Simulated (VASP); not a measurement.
# BeNi (Pm-3m) in VASP: notebook

BeNi is run at these levels: PBEsol; tasks: single point, relaxation of cell and atoms.

Program: VASP 6.6.1. These are calculated values, not measurements. Logs are shortened: lines on timing, memory, paths and dates and some standing lists are left out, and cuts for length are marked.

### Step 1. The cell of the first run

It takes space group Pm-3m (No. 221, cubic). Conventional cell: a = 2.582 Å, b = 2.582 Å, c = 2.582 Å, α = 90.00°, β = 90.00°, γ = 90.00°. Within 3.0 Å of Be (site symmetry m-3m) lie 8 Ni at 2.24 Å and 6 Be at 2.58 Å. Within 3.0 Å of Ni (site symmetry m-3m) lie 8 Be at 2.24 Å and 6 Ni at 2.58 Å.

### Step 2. Single point, PBEsol, collinear spin, ferromagnetic start

The input, INCAR:

```
  PREC = Accurate
  ENCUT = 520
  EDIFF = 1E-6
  ISMEAR = 0
  SIGMA = 0.05
  LREAL = F
  LASPH = T
  NELM = 150
  ALGO = Normal
  ISIF = 2
  LWAVE = F
  LCHARG = F
  ISPIN = 2
  MAGMOM = 0 1.5
  LORBIT = 11
  LMAXMIX = 4
  GGA = PS
  NBANDS = 17
```

The input, KPOINTS:

```
regular mesh
0
Gamma
  8 8 8
```

The input, POSCAR:

```
BeNi
1.0
    2.5822235934      0.0000000000      0.0000000000
    0.0000000000      2.5822235934      0.0000000000
    0.0000000000      0.0000000000      2.5822235934
Be Ni
1 1
Direct
    0.0000000000      0.0000000000      0.0000000000
    0.5000000000      0.5000000000      0.5000000000
```

Potentials or basis: VASP PAW PBE potentials, release 64 (Be, Ni).

Started as:

```sh
$ cat potpaw_PBE.64/Be/POTCAR potpaw_PBE.64/Ni/POTCAR > POTCAR
$ mpirun -np 1 vasp_std > vasp.out
```

OUTCAR:

```text
PREC = Accurate
   ENCUT = 520
   EDIFF = 1E-6
   ISMEAR = 0
   LREAL = F
   LASPH = T
   NELM = 150
   ISIF = 2
   ISPIN = 2
   LORBIT = 11
   GGA = PS

 ion  position               nearest neighbor table
   1  0.000  0.000  0.000-   2 2.24   2 2.24   2 2.24   2 2.24   2 2.24   2 2.24   2 2.24   2 2.24

   2  0.500  0.500  0.500-   1 2.24   1 2.24   1 2.24   1 2.24   1 2.24   1 2.24   1 2.24   1 2.24

  LATTYP: Found a simple cubic cell.
 ALAT       =     2.5822235934

  Lattice vectors:

 A1 = (   2.5822235934,   0.0000000000,   0.0000000000)
 A2 = (   0.0000000000,   2.5822235934,   0.0000000000)
 A3 = (   0.0000000000,   0.0000000000,   2.5822235934)

Analysis of symmetry for initial positions (statically):
=====================================================================
 Subroutine PRICEL returns:
 Original cell was already a primitive cell.

 Routine SETGRP: Setting up the symmetry group for a
 simple cubic supercell.

 Subroutine GETGRP returns: Found 48 space group operations
 (whereof 48 operations were pure point group operations)
 out of a pool of 48 trial point group operations.

The static configuration has the point symmetry O_h .

Analysis of symmetry for dynamics (positions and initial velocities):
=====================================================================
 Subroutine PRICEL returns:
 Original cell was already a primitive cell.

 Routine SETGRP: Setting up the symmetry group for a
 simple cubic supercell.

 Subroutine GETGRP returns: Found 48 space group operations
 (whereof 48 operations were pure point group operations)
 out of a pool of 48 trial point group operations.

The dynamic configuration has the point symmetry O_h .

Analysis of structural, dynamic, and magnetic symmetry:
=====================================================================
 Subroutine PRICEL returns:
 Original cell was already a primitive cell.

 Routine SETGRP: Setting up the symmetry group for a
 simple cubic supercell.

 Subroutine GETGRP returns: Found 48 space group operations
 (whereof 48 operations were pure point group operations)
 out of a pool of 48 trial point group operations.

The overall configuration has the point symmetry O_h .

 Subroutine INISYM returns: Found 48 space group operations
 (whereof 48 operations are pure point group operations),
 and found     1 'primitive' translations

----------------------------------------------------------------------------------------

                                     Primitive cell

  volume of cell :      17.2180

  direct lattice vectors                    reciprocal lattice vectors
     2.582223593  0.000000000  0.000000000     0.387263133  0.000000000  0.000000000
     0.000000000  2.582223593  0.000000000     0.000000000  0.387263133  0.000000000
     0.000000000  0.000000000  2.582223593     0.000000000  0.000000000  0.387263133

  length of vectors
     2.582223593  2.582223593  2.582223593     0.387263133  0.387263133  0.387263133

  position of ions in fractional coordinates (direct lattice)
     0.000000000  0.000000000  0.000000000
     0.500000000  0.500000000  0.500000000

  ion indices of the primitive-cell ions
   primitive index   ion index
                 1           1
                 2           2

----------------------------------------------------------------------------------------

 KPOINTS: regular mesh

Automatic generation of k-mesh.
 Grid dimensions read from file:
 generate k-points for:    8    8    8

 Generating k-lattice:

  Cartesian coordinates                     Fractional coordinates (reciprocal lattice)
     0.048407892  0.000000000  0.000000000     0.125000000  0.000000000  0.000000000
     0.000000000  0.048407892  0.000000000     0.000000000  0.125000000  0.000000000
     0.000000000  0.000000000  0.048407892     0.000000000  0.000000000  0.125000000

  Length of vectors
     0.048407892  0.048407892  0.048407892

  Shift w.r.t. Gamma in fractional coordinates (k-lattice)
     0.000000000  0.000000000  0.000000000

 Subroutine IBZKPT returns following result:
 ===========================================

 Found     35 irreducible k-points:

 Following reciprocal coordinates:
            Coordinates               Weight
  0.000000  0.000000  0.000000      1.000000
  0.125000  0.000000  0.000000      6.000000
  0.250000  0.000000  0.000000      6.000000
  0.375000  0.000000  0.000000      6.000000
  0.500000  0.000000  0.000000      3.000000
  0.125000  0.125000  0.000000     12.000000
[... 16 lines left out ...]
  0.375000  0.375000  0.125000     24.000000
  0.500000  0.375000  0.125000     24.000000
 [... further k-points ...]
   k-points           NKPTS =     35   k-points in BZ     NKDIM =     35   number of bands    NBANDS=     17
   number of dos      NEDOS =    301   number of ions     NIONS =      2
   total plane-waves  NPLWV =   8000
   dimension x,y,z NGX =    20 NGY =   20 NGZ =   20
   dimension x,y,z NGXF=    40 NGYF=   40 NGZF=   40
   ions per type =               1   1
   NGX,Y,Z   is equivalent  to a cutoff of  12.88, 12.88, 12.88 a.u.
   NGXF,Y,Z  is equivalent  to a cutoff of  25.75, 25.75, 25.75 a.u.
 SYSTEM =  unknown system
   PREC   = accura    normal or accurate (medium, high low for compatibility)
   ISTART =      0    job   : 0-new  1-cont  2-samecut
   ICHARG =      2    charge: 1-file 2-atom 10-const
   ISPIN  =      2    spin polarized calculation?
   LNONCOLLINEAR =      F non collinear calculations
   LSORBIT =      F    spin-orbit coupling
   LASPH  =      T    aspherical Exc in radial PAW
   ENCUT  =  520.0 eV  38.22 Ry    6.18 a.u.   4.80  4.80  4.80*2*pi/ulx,y,z
   NELM   =    150;   NELMIN=  2; NELMDL= -5     # of ELM steps
   EDIFF  = 0.1E-05   stopping-criterion for ELM
   LREAL  =      F    real-space projection
   EDIFFG = 0.1E-04   stopping-criterion for IOM
   NSW    =      0    number of steps for IOM
   IBRION =     -1    ionic relax: 0-MD 1-quasi-New 2-CG
   NFREE  =      0    steps in history (QN), initial steepest desc. (CG)
   ISIF   =      2    stress and relaxation
   ISYM   =      2    0-nonsym 1-usesym 2-fastsym
   POTIM  = 0.5000    time-step for ionic-motion
   TEBEG  =    0.0;   TEEND  =   0.0 temperature during run
   PSTRESS=    0.0 pullay stress
   NELECT =      12.0000    total number of electrons
   NUPDOWN=      -1.0000    fix difference up-down
   EMIN   =  10.00;   EMAX   =-10.00  energy-range for DOS
   EFERMI =   0.00;   METHOD = LEGACY
   ISMEAR =     0;   SIGMA  =   0.05  broadening in eV -4-tet -1-fermi 0-gaus
   EFERMI_NEDOS =   21; number of points for ismear=-14 and -15
   IALGO  =     38    algorithm
   IMIX   =      4    mixing-type and parameters
     AMIX     =   0.40;   BMIX     =  1.00
     AMIX_MAG =   1.60;   BMIX_MAG =  1.00
  volume/ion in A,a.u.               =       8.61        58.10
  Fermi-wavevector in a.u.,A,eV,Ry     =   1.451470  2.742881 28.664281  2.106765
  Thomas-Fermi vector in A             =   2.568963
   LORBIT       =     11    0 simple, 1 ext, 2 COOP (PROOUT), +10 PAW based schemes
   GGA     = PS    functional components
   LHFCALC =     F    Hartree Fock is set to
   AEXX    =    0.0000 exact exchange contribution
   IVDW    =     0    specifies the selected vdW correction
   LEPSILON=     F    determine dielectric tensor
   LRPA    =     F    only Hartree local field effects (RPA)
 spin polarized calculation
 Gauss-broadening in eV      SIGMA  =   0.05
  energy-cutoff  :      520.00
  volume of cell :       17.22
 maximum number of plane-waves:       480
 NGX is ok and might be reduce to    20
   NGX =  9   NGY =  9   NGZ =  9

 number of electron      12.0000024 magnetization      -0.0590610

 number of electron      12.0000018 magnetization       0.0023139

 Free energy of the ion-electron system (eV)
  ---------------------------------------------------
  ext. energy  EPLUGINS =         0.00000000
  ---------------------------------------------------
  free energy    TOTEN  =       -11.12472469 eV

  energy without entropy =      -11.12320880  energy(sigma->0) =      -11.12396675

 E-fermi :   9.1750     XC(G=0): -12.6633

 val. band max:        9.1339395877   @ k =   0.5000   0.2500   0.0000
 cond. band min:       9.2094344181   @ k =   0.5000   0.1250   0.0000
 fundamental gap:      0.0754948304
 Fermi energy:         9.1749768338

 spin component 1

 k-point     1 :       0.0000    0.0000    0.0000
  band No.  band energies     occupation
      1      -1.2762      1.00000
      2       5.5345      1.00000
      3       5.5345      1.00000
      4       7.8813      1.00000
      5       7.8813      1.00000
      6       7.8813      1.00000
[... 9 lines left out ...]
     16      40.4300      0.00000
     17      40.4300      0.00000
[... 441 lines left out ...]
 k-point    24 :       0.5000    0.3750    0.1250
  band No.  band energies     occupation
      1       4.2540      1.00000
      2       5.1901      1.00000
      3       6.0640      1.00000
      4       6.5530      1.00000
      5       7.6649      1.00000
      6       8.4313      1.00000
[... 9 lines left out ...]
     16      37.5825      0.00000
     17      43.2643      0.00000

 [... further k-points ...]

 spin component 2

 k-point     1 :       0.0000    0.0000    0.0000
  band No.  band energies     occupation
      1      -1.2761      1.00000
      2       5.5374      1.00000
      3       5.5374      1.00000
      4       7.8828      1.00000
      5       7.8828      1.00000
      6       7.8828      1.00000
[... 9 lines left out ...]
     16      40.4300      0.00000
     17      40.4300      0.00000
[... 441 lines left out ...]
 k-point    24 :       0.5000    0.3750    0.1250
  band No.  band energies     occupation
      1       4.2548      1.00000
      2       5.1912      1.00000
      3       6.0649      1.00000
      4       6.5554      1.00000
      5       7.6670      1.00000
      6       8.4321      1.00000
[... 9 lines left out ...]
     16      37.5827      0.00000
     17      43.2643      0.00000

 [... further k-points ...]

------------------------ aborting loop because EDIFF is reached ----------------------------------------

  FORCE on cell =-STRESS in cart. coord.  units (eV):
  Direction    XX          YY          ZZ          XY          YZ          ZX
  --------------------------------------------------------------------------------------
  -------------------------------------------------------------------------------------
  Total        0.0249165      0.0249165      0.0249165     -0.0000000     -0.0000000     -0.0000000
  in kB        2.3185500      2.3185500      2.3185500     -0.0000000     -0.0000000     -0.0000000
  external PRESSURE =       2.3185500 kB  Pullay stress =       0.0000000 kB

 VOLUME and BASIS-vectors are now :
 -----------------------------------------------------------------------------
  energy-cutoff  :      520.00
  volume of cell :       17.22
      direct lattice vectors                 reciprocal lattice vectors
     2.582223593  0.000000000  0.000000000     0.387263133  0.000000000  0.000000000
     0.000000000  2.582223593  0.000000000     0.000000000  0.387263133  0.000000000
     0.000000000  0.000000000  2.582223593     0.000000000  0.000000000  0.387263133

 POSITION                                       TOTAL-FORCE (eV/Angst)
 -----------------------------------------------------------------------------------
      0.00000      0.00000      0.00000         0.000000      0.000000      0.000000
      1.29111      1.29111      1.29111         0.000000      0.000000      0.000000
 -----------------------------------------------------------------------------------
    total drift:                               -0.000000      0.000000      0.000000

  FREE ENERGIE OF THE ION-ELECTRON SYSTEM (eV)
  ---------------------------------------------------
  free  energy   TOTEN  =       -11.1247246915 eV

  energy  without entropy=      -11.1232087986  energy(sigma->0) =      -11.12396675

 total charge

# of ion       s       p       d       tot
------------------------------------------
    1        0.445   0.717   0.000   1.162
    2        0.522   0.633   8.431   9.586
--------------------------------------------------
tot          0.966   1.350   8.431  10.748

 magnetization (x)

# of ion       s       p       d       tot
------------------------------------------
    1       -0.000   0.000   0.000   0.000
    2        0.000  -0.000   0.002   0.002
--------------------------------------------------
tot          0.000  -0.000   0.002   0.002
```

It took 25 s on 1 thread of AMD EPYC 7R43 (Zen 3), shared host; peak memory 0.1 GiB.

What came out:

* Free energy: -11.1247 eV
* Pressure: 0.2 GPa
* Band gap on the k mesh: zero (filled and empty bands overlap)
* Net moment: 0.00 μB per cell
* Valence electrons inside the program's atomic spheres: Be 1.16; Ni 9.59

Caveat: the moments typed at the start vanished in this run; the PAW data sets were made with another functional, which shifts forces and pressure a little.

### Step 3. Relaxation of cell and atoms, PBEsol, collinear spin, ferromagnetic start

This run uses another cell than the first one, of 8.66 Å³/atom.

The input, INCAR:

```
SYSTEM = BeNi
PREC     = Accurate       ! precision mode
ENCUT    = 600            ! plane-wave cutoff, eV
EDIFF    = 1E-6           ! SCF threshold, eV
ISMEAR   = 0              ! smearing method
SIGMA    = 0.05           ! smearing width, eV
LREAL    = .False.        ! projectors in reciprocal space
LASPH    = .True.         ! aspherical terms in the spheres
NELM     = 150            ! most SCF steps
ALGO     = Normal         ! electronic algorithm
ISIF     = 3              ! what is computed and relaxed
LWAVE    = .False.        ! write WAVECAR
LCHARG   = .False.        ! write CHGCAR
ISPIN    = 2              ! spin polarisation
MAGMOM   = 0 1.5          ! initial moments
LORBIT   = 11             ! projections on sites
LMAXMIX  = 4              ! l up to which the mixer works
GGA      = PS             ! functional
IBRION   = 2              ! ionic algorithm
NSW      = 80             ! ionic steps
EDIFFG   = -0.02          ! ionic threshold
```

The input, KPOINTS:

```
regular mesh
0
Gamma
  8 8 8
  0 0 0
```

The input, POSCAR:

```
BeNi
1.0
    2.5870000000      0.0000000000      0.0000000000
    0.0000000000      2.5870000000      0.0000000000
    0.0000000000      0.0000000000      2.5870000000
Be Ni
1 1
Direct
    0.0000000000      0.0000000000      0.0000000000
    0.5000000000      0.5000000000      0.5000000000
```

Potentials or basis: VASP PAW PBE potentials, release 64 (Be, Ni).

Started as:

```sh
$ cat potpaw_PBE.64/Be/POTCAR potpaw_PBE.64/Ni/POTCAR > POTCAR
$ mpirun -np 1 vasp_std > vasp.out
```

Run time: 46 s. Hardware: 1 thread of AMD EPYC 7R43 (Zen 3), shared host; peak memory 0.13 GiB.

It converged, with:

| Property | Result |
| --- | --- |
| Free energy | -11.1247 eV |
| Relaxed volume | 8.62 Å³/atom |
| Relaxed cell | a = 2.583 Å, b = 2.583 Å, c = 2.583 Å, α = 90.00°, β = 90.00°, γ = 90.00° |
| Space group after relaxing (to 0.1 Å) | Pm-3m (No. 221) |
| Energy gained by relaxing | 0.1 meV/atom |
| Ionic steps | 3 |
| Pressure after relaxing | 0.0 GPa |
| Band gap on the k mesh | zero (filled and empty bands overlap) |
| Net moment | 0.00 μB per cell |
| Valence electrons inside the program's atomic spheres | Be 1.16; Ni 9.58 |

Step by step:
```csv
step,energy change (eV),largest force (eV/Å),pressure (GPa),volume (Å³)
1,0.0000,0.0000,-0.88,17.31
2,-0.0001,0.0000,0.56,17.19
3,-0.0002,0.0000,0.02,17.24
```

Final structure:
```cif
data_structure
_symmetry_space_group_name_H-M 'P 1'
_symmetry_Int_Tables_number 1
_cell_length_a 2.5831
_cell_length_b 2.5831
_cell_length_c 2.5831
_cell_angle_alpha 90.000
_cell_angle_beta 90.000
_cell_angle_gamma 90.000
_cell_volume 17.24
loop_
_atom_site_label
_atom_site_type_symbol
_atom_site_fract_x
_atom_site_fract_y
_atom_site_fract_z
_atom_site_occupancy
Be1 Be 0.00000 0.00000 0.00000 1
Ni1 Ni 0.50000 0.50000 0.50000 1
```

Levels at points of the mesh, in eV from the Fermi level:
Spin up:
```
           k point  band 4  band 5  band 6  band 7  band 8  band 9
(0.00, 0.00, 0.00)   -1.29   -1.29   -1.29    7.07    7.07    7.07
(0.50, 0.00, 0.00)   -2.34   -2.34   -1.20    0.05   11.84   11.84
(0.50, 0.50, 0.00)   -2.09   -1.95   -1.95   -0.71    5.06    6.10
(0.50, 0.50, 0.50)   -0.67   -0.67    5.78    5.78    5.78    6.23
```
Spin down:
| k point | band 2 | band 3 | band 4 | band 5 | band 6 | band 7 | band 8 | band 9 | band 10 | band 11 |
| --- | --- | --- | --- | --- | --- | --- | --- | --- | --- | --- |
| (0.00, 0.00, 0.00) | -3.63 | -3.63 | -1.29 | -1.29 | -1.29 | 7.07 | 7.07 | 7.07 | 14.44 | 14.44 |
| (0.50, 0.00, 0.00) | -4.91 | -3.20 | -2.34 | -2.34 | -1.20 | 0.05 | 11.84 | 11.84 | 15.16 | 16.96 |
| (0.50, 0.50, 0.00) | -3.31 | -2.09 | -2.09 | -1.95 | -1.95 | -0.71 | 5.06 | 6.10 | 12.17 | 19.52 |
| (0.50, 0.50, 0.50) | -4.67 | -4.67 | -0.67 | -0.67 | 5.78 | 5.78 | 5.78 | 6.23 | 6.23 | 6.23 |

Caveat: the moments typed at the start vanished in this run; the PAW data sets were made with another functional, which shifts forces and pressure a little.

The gap in the log of VASP goes by the Fermi energy; the results here count the filled bands.